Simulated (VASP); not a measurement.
# ZnCu2SnSe4: formation energy of Te on the Se site, part 5 of 5

How easily does Te on the Se site form in ZnCu2SnSe4? The host is relaxed first, then a supercell is run with and without the defect. The start is a computed cell from the Materials Project.

VASP 6.6.1, plane waves and PAW; the level of theory is named at each step.

So far. Step 6 (Reference Se): The run ended after 21 ionic steps, 0.123 eV below its first step, once forces and stress met EDIFFG = -0.02. Step 6 (Reference Se): Energy at zero smearing: -11.55997 eV.

## 7. The defect cell

This step: PBEsol, no spin polarisation; plane waves and PAW (Sn, Te, Se, Zn, Cu) (VASP 6.6.1).

System of this step: Zn4Cu8Sn4TeSe15. The cell holds 32 atoms: 4 Sn, 1 Te, 15 Se, 4 Zn and 8 Cu. Cell: a = 11.293 Å, b = 8.013 Å, c = 13.847 Å, α = 90.0°, β = 144.6°, γ = 90.0°. It derives from ZnCu2SnSe4. Nearest the centre at fractional (0.626, 0.266, 0.495): Te5 at 0.00 Å, Cu29 at 2.38 Å, Cu28 at 2.39 Å, Zn24 at 2.45 Å, Sn2 at 2.59 Å, Se10 at 3.76 Å, Se15 at 3.87 Å, Se17 at 3.87 Å.

The host is treated as a metal, since its gap is under 0.3 eV or closed. The atoms relax at the host's fixed cell.

INCAR reads:

```
SYSTEM = Zn4Cu8Sn4TeSe15
PREC = Normal
ENCUT = 300
EDIFF = 1E-05
NELM = 120
ISMEAR = 1
SIGMA = 0.2
LREAL = Auto
ALGO = Fast
GGA = PS
NBANDS = 148
LASPH = .TRUE.
LORBIT = 11
LWAVE = False
LCHARG = .TRUE.
KPAR = 4
IBRION = 2
NSW = 50
ISIF = 2
EDIFFG = -0.03
POTIM = 0.4
MAXMIX = 40
ISYM = 2
```

POSCAR reads:

```
Zn4Cu8Sn4TeSe15
1.0
    0.0000000000      0.0000000000     11.2933194056
    5.6661110520     -5.6661110560      0.0000000000
    5.6661110560      5.6661110520    -11.2933194056
Sn Te Se Zn Cu
4 1 15 4 8
Direct
    0.5000000000      0.0000000000      0.0000000000
    0.5000000000      0.0000000000      0.5000000000
    0.0000000000      0.5000000000      0.0000000000
    0.0000000000      0.5000000000      0.5000000000
    0.6259225000      0.2655943000      0.4950987200
    0.6259225000      0.2655943000      0.9950987200
    0.1259225000      0.7655943000      0.4950987200
    0.1259225000      0.7655943000      0.9950987200
    0.6357250600      0.7344057000      0.0049012800
    0.6357250600      0.7344057000      0.5049012800
    0.1357250600      0.2344057000      0.0049012800
    0.1357250600      0.2344057000      0.5049012800
    0.1035819200      0.9950987200      0.2344057000
    0.1035819200      0.9950987200      0.7344057000
    0.6035819200      0.4950987200      0.2344057000
    0.6035819200      0.4950987200      0.7344057000
    0.6347705300      0.0049012800      0.2655943000
    0.6347705300      0.0049012800      0.7655943000
    0.1347705300      0.5049012800      0.2655943000
    0.1347705300      0.5049012800      0.7655943000
    0.5000000000      0.7500000000      0.2500000000
    0.5000000000      0.7500000000      0.7500000000
    0.0000000000      0.2500000000      0.2500000000
    0.0000000000      0.2500000000      0.7500000000
    0.0000000000      0.0000000000      0.0000000000
    0.0000000000      0.0000000000      0.5000000000
    0.5000000000      0.5000000000      0.0000000000
    0.5000000000      0.5000000000      0.5000000000
    0.5000000000      0.2500000000      0.2500000000
    0.5000000000      0.2500000000      0.7500000000
    0.0000000000      0.7500000000      0.2500000000
    0.0000000000      0.7500000000      0.7500000000
```

KPOINTS reads:

```
Automatic mesh
0
Gamma
4 4 4
0 0 0
```

The projector-augmented-wave data sets are Sn, Te, Se, Zn and Cu (PBE family, release 64).

Started as:

```
> mpirun -np 4 vasp_std
```

What it wrote:

```text
[banner, memory and clock lines left out]
running    4 mpi-ranks, on    1 nodes
 distrk:  each k-point on    1 cores,    4 groups
 distr:  one band on    1 cores,    1 groups

 POSCAR found type information on POSCAR SnTeSeZnCu
 POSCAR found :  5 types and      32 ions
 [... a notice as in an earlier step ...]

 LDA part: xc-table for (Slater+PW92), standard interpolation
 POSCAR, INCAR and KPOINTS ok, starting setup
 FFT: planning ... GRIDC
 FFT: planning ... GRID_SOFT
 FFT: planning ... GRID
 WAVECAR not read
 entering main loop
       N       E                     dE             d eps       ncg     rms          rms(c)
DAV:   1     0.184709361526E+04    0.18471E+04   -0.71625E+04 10656   0.117E+03
DAV:   2     0.175934394244E+03   -0.16712E+04   -0.16085E+04 10784   0.337E+02
DAV:   3    -0.112846978620E+03   -0.28878E+03   -0.27789E+03 13884   0.158E+02
DAV:   4    -0.138267044373E+03   -0.25420E+02   -0.24943E+02 15768   0.527E+01
DAV:   5    -0.138867434008E+03   -0.60039E+00   -0.59728E+00 15536   0.908E+00    0.281E+01
RMM:   6    -0.138946815985E+03   -0.79382E-01   -0.16079E+02 10791   0.644E+01    0.200E+01
RMM:   7    -0.130131416098E+03    0.88154E+01   -0.46178E+01 11080   0.380E+01    0.834E+00
RMM:   8    -0.130300907540E+03   -0.16949E+00   -0.76667E+00 11340   0.119E+01    0.544E+00
RMM:   9    -0.129994690577E+03    0.30622E+00   -0.33794E+00 12095   0.897E+00    0.150E+00
RMM:  10    -0.130034051074E+03   -0.39360E-01   -0.10806E+00 12965   0.263E+00    0.121E+00
RMM:  12    -0.130005319901E+03   -0.53070E-02   -0.67743E-02 14173   0.711E-01    0.306E-01
RMM:  13    -0.130005028168E+03    0.29173E-03   -0.73974E-03 11418   0.348E-01    0.162E-01
RMM:  14    -0.130005100496E+03   -0.72328E-04   -0.39736E-03 11954   0.216E-01    0.569E-02
RMM:  15    -0.130005282253E+03   -0.18176E-03   -0.18997E-03 12600   0.779E-02    0.554E-02
RMM:  16    -0.130005221147E+03    0.61106E-04   -0.28724E-04  9828   0.697E-02    0.212E-02
RMM:  17    -0.130005260772E+03   -0.39625E-04   -0.40466E-04 11965   0.420E-02    0.330E-02
RMM:  18    -0.130005232572E+03    0.28200E-04   -0.58887E-05  8686   0.346E-02    0.103E-02
RMM:  19    -0.130005233458E+03   -0.88640E-06   -0.76808E-05  9235   0.167E-02
   1 F= -.13000523E+03 E0= -.13001112E+03  d E =-.130005E+03
 curvature:   0.00 expect dE= 0.000E+00 dE for cont linesearch  0.000E+00
 trial: gam= 0.00000 g(F)=  0.261E+00 g(S)=  0.000E+00 ort = 0.000E+00 (trialstep = 0.100E+01)
 search vector abs. value=  0.261E+00
 bond charge predicted
       N       E                     dE             d eps       ncg     rms          rms(c)
DAV:   1    -0.130144924241E+03   -0.13969E+00   -0.24206E+01 11528   0.117E+01    0.131E+00
RMM:   2    -0.130229486855E+03   -0.84563E-01   -0.51236E-01 11242   0.304E+00    0.148E+00
RMM:   3    -0.130201041846E+03    0.28445E-01   -0.15006E-01 11912   0.181E+00    0.962E-01
RMM:   4    -0.130211944441E+03   -0.10903E-01   -0.71091E-02 13320   0.780E-01    0.107E+00
RMM:   5    -0.130190643521E+03    0.21301E-01   -0.20423E-02 11811   0.392E-01    0.737E-01
RMM:   6    -0.130181023498E+03    0.96200E-02   -0.30562E-02 12884   0.377E-01    0.368E-01
RMM:   7    -0.130181081615E+03   -0.58117E-04   -0.39798E-03 12968   0.208E-01    0.380E-01
RMM:   8    -0.130181297199E+03   -0.21558E-03   -0.88895E-04 12423   0.602E-02    0.377E-01
RMM:   9    -0.130180433689E+03    0.86351E-03   -0.10479E-03 12372   0.805E-02    0.347E-01
RMM:  10    -0.130180455963E+03   -0.22274E-04   -0.45260E-04 12849   0.458E-02    0.358E-01
RMM:  11    -0.130180885775E+03   -0.42981E-03   -0.11958E-03 14042   0.987E-02    0.285E-01
RMM:  12    -0.130179463849E+03    0.14219E-02   -0.40008E-03 16625   0.164E-01    0.155E-01
RMM:  13    -0.130179808591E+03   -0.34474E-03   -0.88254E-04 13556   0.864E-02    0.152E-01
RMM:  14    -0.130180812737E+03   -0.10041E-02   -0.15876E-03 14160   0.871E-02    0.197E-01
RMM:  15    -0.130179406696E+03    0.14060E-02   -0.44845E-03 17080   0.162E-01    0.444E-02
RMM:  16    -0.130179406835E+03   -0.13902E-06   -0.31394E-04 12936   0.451E-02    0.246E-02
RMM:  17    -0.130179397745E+03    0.90896E-05   -0.30884E-05  6976   0.217E-02
   2 F= -.13017940E+03 E0= -.13018527E+03  d E =-.174164E+00
[... from here on, the cycles between the ionic steps are left out ...]
   3 F= -.13021383E+03 E0= -.13021969E+03  d E =-.208597E+00
   4 F= -.13021450E+03 E0= -.13022036E+03  d E =-.209266E+00
   5 F= -.13026122E+03 E0= -.13026712E+03  d E =-.467228E-01
   6 F= -.13028065E+03 E0= -.13028667E+03  d E =-.661504E-01
   7 F= -.13028350E+03 E0= -.13028949E+03  d E =-.690039E-01
   8 F= -.13028799E+03 E0= -.13029398E+03  d E =-.448913E-02
   9 F= -.13028999E+03 E0= -.13029596E+03  d E =-.648567E-02
  10 F= -.13029035E+03 E0= -.13029633E+03  d E =-.684541E-02
  11 F= -.13029265E+03 E0= -.13029862E+03  d E =-.229888E-02
  12 F= -.13029193E+03 E0= -.13029789E+03  d E =-.158521E-02
  13 F= -.13029315E+03 E0= -.13029911E+03  d E =-.279645E-02
  14 F= -.13029429E+03 E0= -.13030025E+03  d E =-.114320E-02
  15 F= -.13029446E+03 E0= -.13030042E+03  d E =-.131708E-02
 curvature:  -2.83 expect dE=-0.125E-02 dE for cont linesearch -0.223E-05
 trial: gam= 0.55973 g(F)=  0.442E-03 g(S)=  0.000E+00 ort =-0.325E-04 (trialstep = 0.243E+01)
 search vector abs. value=  0.826E-03
 bond charge predicted
       N       E                     dE             d eps       ncg     rms          rms(c)
DAV:   1    -0.130294709950E+03   -0.24807E-03   -0.37388E-01 10900   0.158E+00    0.105E-01
RMM:   2    -0.130295184981E+03   -0.47503E-03   -0.53155E-03 11672   0.331E-01    0.522E-02
RMM:   3    -0.130295352305E+03   -0.16732E-03   -0.19011E-03 12686   0.126E-01    0.601E-02
RMM:   4    -0.130295347103E+03    0.52023E-05   -0.21189E-04 11575   0.513E-02    0.486E-02
RMM:   5    -0.130295331001E+03    0.16102E-04   -0.58934E-05  9547   0.309E-02    0.271E-02
RMM:   6    -0.130295333058E+03   -0.20569E-05   -0.51346E-05  8652   0.181E-02
  16 F= -.13029533E+03 E0= -.13030129E+03  d E =-.870524E-03
 trial-energy change:   -0.000871  1 .order   -0.000848   -0.001029   -0.000666
 step:   6.8833(harm=  6.8833)  dis= 0.01331  next Energy=  -130.295922 (dE=-0.146E-02)
 reached required accuracy - stopping structural energy minimisation
```

Elapsed: 31 min, on 4 MPI ranks of Intel Xeon 6975P-C (Granite Rapids), shared host; peak memory 4.5 GiB.

OUTCAR, selected parts (step 7):

```text
   k-points           NKPTS =     36   k-points in BZ     NKDIM =     36   number of bands    NBANDS=    148

   NELECT =     248.0000    total number of electrons

 E-fermi :   3.8557

 k-point     1 :       0.0000    0.0000    0.0000
  band No.  band energies     occupation
    ...
    121       3.4199      2.00860
    122       3.5906      2.06820
    123       3.8101      1.37490
    124       3.8404      1.12849
    125       3.8520      1.03083
    126       3.9455      0.31829
    127       4.0168      0.01705
    128       4.6305     -0.00000
    129       5.3510     -0.00000
    130       5.3974     -0.00000
    ...

  Total        3.1122557      3.1049560      3.5913485     -0.1895692     -0.1527297      0.0857822
  in kB        6.8764467      6.8603182      7.9349895     -0.4188481     -0.3374522      0.1895335
  external PRESSURE =       7.2239181 kB  Pullay stress =       0.0000000 kB

 POSITION                                       TOTAL-FORCE (eV/Angst)
 -----------------------------------------------------------------------------------
      5.65277     -5.64853      5.67451        -0.009211      0.007825     -0.012808
      8.45595     -2.78859     -0.06312         0.004906     -0.004795      0.024049
      8.49982      2.82807     -0.00420        -0.007760      0.004585      0.000320
      5.66634      0.00298     -5.64134        -0.004295      0.003962     -0.004027
      4.33459      1.25333      1.49926         0.009909     -0.012500      0.012825
      7.13703      4.14134     -4.16901        -0.004225      0.006303      0.006067
      7.14347     -1.52950     -4.17397         0.000973      0.006500     -0.009582
      9.97695      1.29958     -9.81607        -0.006923      0.008800     -0.004307
      4.18132     -4.11994      7.12950         0.002747     -0.004233     -0.002340
      7.02303     -1.29729      1.47712         0.017113     -0.013841     -0.011599
      1.35043     -1.29259      1.46094        -0.009741      0.012116     -0.014486
      4.18831      1.53436     -4.16945        -0.001508      0.001420      0.002229
      6.94508     -4.31077     -1.50217         0.003247      0.000396      0.008061
      9.80307     -1.45759     -7.09561        -0.006147     -0.000926     -0.007404
      4.14362     -1.50844      4.20194         0.004274     -0.005959     -0.003742
      6.98341      1.36258     -1.51132        -0.004553      0.015622     -0.003446
      1.51541      1.47975      4.19810         0.003624      0.008246     -0.001421
      4.36029      4.33431     -1.50533         0.003930     -0.000817      0.006372
      4.35339     -1.37690     -1.51190        -0.011246     -0.002848     -0.005702
      7.22400      1.47264     -7.09581         0.005970      0.001364     -0.005352
      5.66840     -2.83806      2.81978         0.006928      0.002431     -0.009616
      8.50513      0.00854     -2.85180        -0.008349      0.001922      0.012680
      2.82709      0.00647      8.46311         0.002577      0.004029      0.009412
      5.73044      2.90537     -8.38903         0.005594     -0.002298     -0.002589
[...]
-----------------------------------------------------------------------------------
    total drift:                                0.033133     -0.007290     -0.032560

  FREE ENERGIE OF THE ION-ELECTRON SYSTEM (eV)
  ---------------------------------------------------
  free  energy   TOTEN  =      -130.2953330583 eV

  energy  without entropy=     -130.3132102636  energy(sigma->0) =     -130.30129213

[... 5 parts as in an earlier step ...]

[... 12 further parts left out ...]
```

Relaxation path:

| step | energy less that of the first step (eV) | largest force (eV/Å) |
| --- | --- | --- |
| 1 | 0.0000 | 1.7382 |
| 2 | -0.1742 | 0.6478 |
| 3 | -0.2086 | 0.6121 |
| 4 | -0.2093 | 0.5506 |
| 5 | -0.2560 | 0.2675 |
| 6 | -0.2754 | 0.1996 |
| 7 | -0.2783 | 0.0959 |
| 8 | -0.2828 | 0.0713 |
| 9 | -0.2848 | 0.1169 |
| 10 | -0.2851 | 0.0915 |
| 11 | -0.2874 | 0.0493 |
| 12 | -0.2867 | 0.1679 |
| 13 | -0.2879 | 0.0775 |
| 14 | -0.2891 | 0.0395 |
| 15 | -0.2892 | 0.0442 |
| 16 | -0.2901 | 0.0250 |

The atoms that moved most (Å):

| atom | dx | dy | dz | length |
| --- | --- | --- | --- | --- |
| Cu28 | 0.075 | -0.075 | -0.104 | 0.148 |
| Cu29 | -0.077 | -0.075 | 0.099 | 0.146 |
| Zn24 | 0.064 | 0.072 | 0.081 | 0.126 |
| Sn2 | -0.043 | 0.044 | -0.063 | 0.088 |
| Te5 | 0.024 | -0.047 | 0.022 | 0.057 |
| Se15 | 0.010 | -0.031 | 0.033 | 0.046 |
| Se19 | -0.012 | -0.021 | -0.034 | 0.042 |
| Se16 | 0.017 | 0.007 | -0.034 | 0.038 |

The relaxed structure:

```
Sn Te Se Zn Cu
1.0
     0.00000    0.00000   11.29332
     5.66611   -5.66611    0.00000
     5.66611    5.66611  -11.29332
Sn Te Se Zn Cu
4 1 15 4 8
Direct
  0.50284 0.99727 0.00037
  0.49452 0.99226 0.50011
  0.99925 0.50050 0.99962
  0.00075 0.49976 0.50028
  0.62586 0.27190 0.49310
  0.62609 0.26435 0.99525
  0.12580 0.76534 0.49540
  0.12589 0.76573 0.99509
  0.63672 0.73254 0.00542
  0.63606 0.73422 0.50526
  0.13447 0.23323 0.00510
  0.13579 0.23420 0.50499
  0.09945 0.99326 0.23246
  0.10814 0.99369 0.73644
  0.60461 0.49876 0.23254
  0.60266 0.49600 0.73648
  0.63604 0.00315 0.26430
  0.63395 0.00229 0.76725
  0.12878 0.50566 0.26266
  0.13911 0.50752 0.76743
  0.49945 0.75064 0.24976
  0.49876 0.74977 0.75128
  0.99944 0.24890 0.25004
  0.01923 0.24929 0.76206
  0.99875 0.99800 0.99967
  0.00115 0.99996 0.50042
  0.50179 0.49960 0.99971
  0.49075 0.51316 0.50000
  0.49536 0.24986 0.23663
  0.49944 0.24873 0.74994
  0.99820 0.75011 0.25027
  0.00091 0.75034 0.75068
```

This step gave:

- electronic cycles: 131
- electrons: 248
- free energy (TOTEN): -130.2953 eV
- energy at zero smearing: -130.3013 eV
- Fermi energy: 3.856 eV
- labelled metallic, from the levels on this mesh: yes

Valence density in the ac plane at fractional y = 0.266, through the centre, with atoms of Te and Se and Zn and Cu within 0.45 Å of it. It is the smooth field of the valence electrons, not physical close to the nuclei.

Ten steps, logarithmic in the rise over the least value, from '_' (0 e/Å³) to '@' (14 e/Å³), each cell a mean:
```
--====--====--::::::::::::::::::--====::--==--::::::::::::::::::
==========--::::::::::::::::::--==========--::::::::::::::::::--
--==--------::::::::::::::::----======----::::::::::::::::::::--
--==++++==--::::::::::::::::------======--::::::::::::::::::::--
**%%%%##==::::::::::::::::::::==**####++--::::::::::::::::::::--
@@@@##==::::::::::::::::::--++%%@@@@**--::::::::::::::::::::==%%
%%**--::::::::::::::::::--++%%@@%%++--::::::::::::::::::--==##@@
--::::::::::::::::::----==**##++--::::::::::::::::::::----++**++
::::::::::::::----------------::::::::::::::::--------------::::
::::::::::--========--::::::::::::::::::::------==----::::::::::
::::::--==========--::::::::::::::::::--------------::::::::::::
::--====----====--::::::::::::::::------__..------::::::::::::::
--====--====--::::::::::::::::::----::__..----::::::::::::::::::
==========--::::::::::::::::::--------------::::::::::::::::::--
--==------::::::::::::::::::--------------::::::::::::::::::::--
----====--::::::::::::::::::--------------::::::::::::::::::::--
**%%##++--::::::::::::::::::----++**##++--::::::::::::::::::::--
@@@@**--::::::::::::::::::::==##@@@@##==::::::::::::::::::--++%%
%%++--::::::::::::::::::--++%%@@@@**--::::::::::::::::::--**%%@@
--::::::::::::::::::::--==##%%##==::::::::::::::::::::--==**##++
::::::::::::::----------====--::::::::::::::::----------------::
::::::::::--========----::::::::::::::::::--======----::::::::::
::::::--==========--::::::::::::::::::--==========--::::::::::::
::--====----====--::::::::::::::::--====::--====--::::::::::::::
```
Columns run along a (11.3 Å), rows up along c (13.8 Å). Atoms in or near the plane, at fractional coordinates: Te at (0.63, 0.49), Se at (0.63, 0.00), Se at (0.13, 0.01), Se at (0.14, 0.50), Zn at (0.00, 0.25), Zn at (0.02, 0.76), Cu at (0.50, 0.24), Cu at (0.50, 0.75).

The run ended after 16 ionic steps, 0.290 eV below its first step, once the forces on the free atoms met EDIFFG = -0.03.

The 4 first neighbours (Cu, Sn and Zn) lie 2.45 Å from the site on average (2.38 to 2.59) in the perfect crystal and 2.58 Å on average from the atom on it after the relaxation (+5.2 %, spread from 2.51 to 2.73 Å).

## 8. Formation energies

This step: point defect, PBEsol; plane waves and PAW (VASP 6.6.1).

No new run; the numbers come from the runs before.

Numbers from this step:

```
formation energy of the neutral defect : 0.5562 eV
```

Formation energy:

| formation energy (eV) | largest move (Å) |
| --- | --- |
| 0.5562 | 0.1484 |

E_f is E(defect cell) less E(perfect cell), corrected for the atoms exchanged with their references.

References, in eV an atom: Te -3.526 (crystal P3_121) and Se -3.853 (crystal P3_121). They were run at the supercell's cutoff and functional, without U, and count both elements from their own phases.

## 9. Results

```
formation energy at charge 0 : 0.556 eV
```

Te on the Se site costs 0.56 eV, with every exchanged atom at the energy of its element. The 4 first neighbours (Cu, Sn and Zn) lie 2.45 Å from the site on average (2.38 to 2.59) in the perfect crystal and 2.58 Å on average from the atom on it after the relaxation (+5.2 %, spread from 2.51 to 2.73 Å). With metallic smearing the value can move by tenths of an eV with the k mesh. The supercell of 32 atoms is small, so interactions between images remain.

[Lines on the potential files, build, host, timing and source positions are cut from VASP's logs without a mark.]

[Logs are printed without paths, hosts, clocks, repeated set-up lines and the standing remarks that a program may print on its own settings, such as how far it seeks lower states.]

[Hosts, paths, dates, database ids (printed as entryN), source tags and the programs' standing remarks are cut or masked in the printed files.]

[In band tables of VASP the shares of atoms and orbitals are scaled to a sum of 1 inside the atoms' spheres.]

[Runs that stopped without an error message from VASP are left out.]
